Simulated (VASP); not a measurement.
# Sc8Si8Au7 (a cell with a defect): single point with PBE

The system is Sc8Si8Au7 (a cell with a defect).

```
Sc Au Si
1.0
     8.38005    0.00000    0.00000
    -4.19002    7.25734    0.00000
     0.00000    0.00000    6.76751
Sc Au Si
8 7 8
Cartesian
  -0.2224 0.1306 3.3809
  0.3521 -0.1992 -0.0029
  -2.0899 3.3661 3.3809
  -2.0889 4.0281 -0.0029
  4.4237 0.1312 3.3809
  3.8493 -0.1996 -0.0029
  2.1012 3.6294 3.3809
  2.1000 3.6276 -0.0029
  2.1005 1.2741 1.8405
  2.1005 1.2741 4.9213
  0.0615 4.8055 1.8394
  0.0615 4.8055 4.9223
  6.2908 1.2097 6.7646
  4.1395 4.8056 1.8381
  4.1395 4.8056 4.9236
  -0.1737 2.3153 1.5780
  -0.1737 2.3153 5.1837
  -2.0895 6.0475 2.0161
  -2.0895 6.0475 4.7457
  4.3744 2.3153 1.5774
  4.3744 2.3153 5.1844
  2.1004 6.2540 1.5769
  2.1004 6.2540 5.1848
```

```yaml
Program: VASP 6.6.1
Task: single point
Functional: PBE
Potentials_or_basis: VASP PAW PBE potentials, release 64 (Sc_sv, Au, Si)
Cutoff: 520 eV
k_mesh: 2 × 2 × 2
Occupations: methfessel-paxton, width 0.15 eV
Spin: no spin polarisation
```

| Property | Result |
| --- | --- |
| Pressure | 1.5 GPa |
| Largest force | 0.016 eV/Å |
| Band gap on the k mesh | none (metal or under the smearing width) |

Forces in eV/Å, atoms in the order of the input:
```
Sc   0.004 -0.002  0.000
Sc  -0.012  0.007  0.000
Sc   0.000  0.004  0.000
Sc   0.000 -0.014  0.000
Sc  -0.005 -0.003  0.000
Sc   0.012  0.007  0.000
Sc  -0.001  0.000  0.000
Sc   0.000  0.000  0.000
Au   0.000  0.001 -0.001
Au   0.000  0.001  0.001
Au   0.000  0.000 -0.001
Au   0.000  0.000  0.001
Au   0.000  0.000  0.000
Au  -0.002 -0.001  0.000
Au  -0.002 -0.001  0.000
Si   0.003  0.001  0.006
Si   0.003  0.001 -0.006
Si   0.001  0.000  0.016
Si   0.001  0.000 -0.016
Si  -0.003  0.002  0.006
Si  -0.003  0.002 -0.006
Si   0.001 -0.003  0.006
Si   0.001 -0.003 -0.006
```

Stress tensor (GPa, compression positive):
```
2.18 0.00 0.00
0.00 2.17 0.00
0.00 0.00 0.18
```

Levels at points of the mesh, in eV from the Fermi level:
```tsv
k point	band 97	band 98	band 99	band 100	band 101	band 102
(0.00, 0.00, 0.00)	-0.37	-0.13	-0.13	0.21	0.56	0.62
(0.50, 0.00, 0.00)	-0.27	-0.07	-0.04	0.04	0.48	0.72
(0.00, 0.50, 0.00)	-0.27	-0.07	-0.04	0.04	0.48	0.72
(0.50, 0.50, 0.00)	-0.27	-0.07	-0.04	0.04	0.48	0.72
(0.00, 0.00, 0.50)	0.01	0.09	0.09	0.39	0.44	0.52
(0.50, 0.00, 0.50)	-0.69	-0.53	-0.06	0.23	0.55	0.64
(0.00, 0.50, 0.50)	-0.69	-0.53	-0.06	0.23	0.55	0.64
(0.50, 0.50, 0.50)	-0.69	-0.53	-0.06	0.23	0.55	0.64
```

Wall time 7.2 min on 1 thread of Intel(R) Xeon(R) 6975P-C (Granite Rapids), on a shared host, peak memory 0.61 GiB.

Caveat: the k mesh is coarse (spacing up to 0.46 Å⁻¹), so the values aren't converged. Spin-orbit coupling is left out, which matters for the levels of Au.
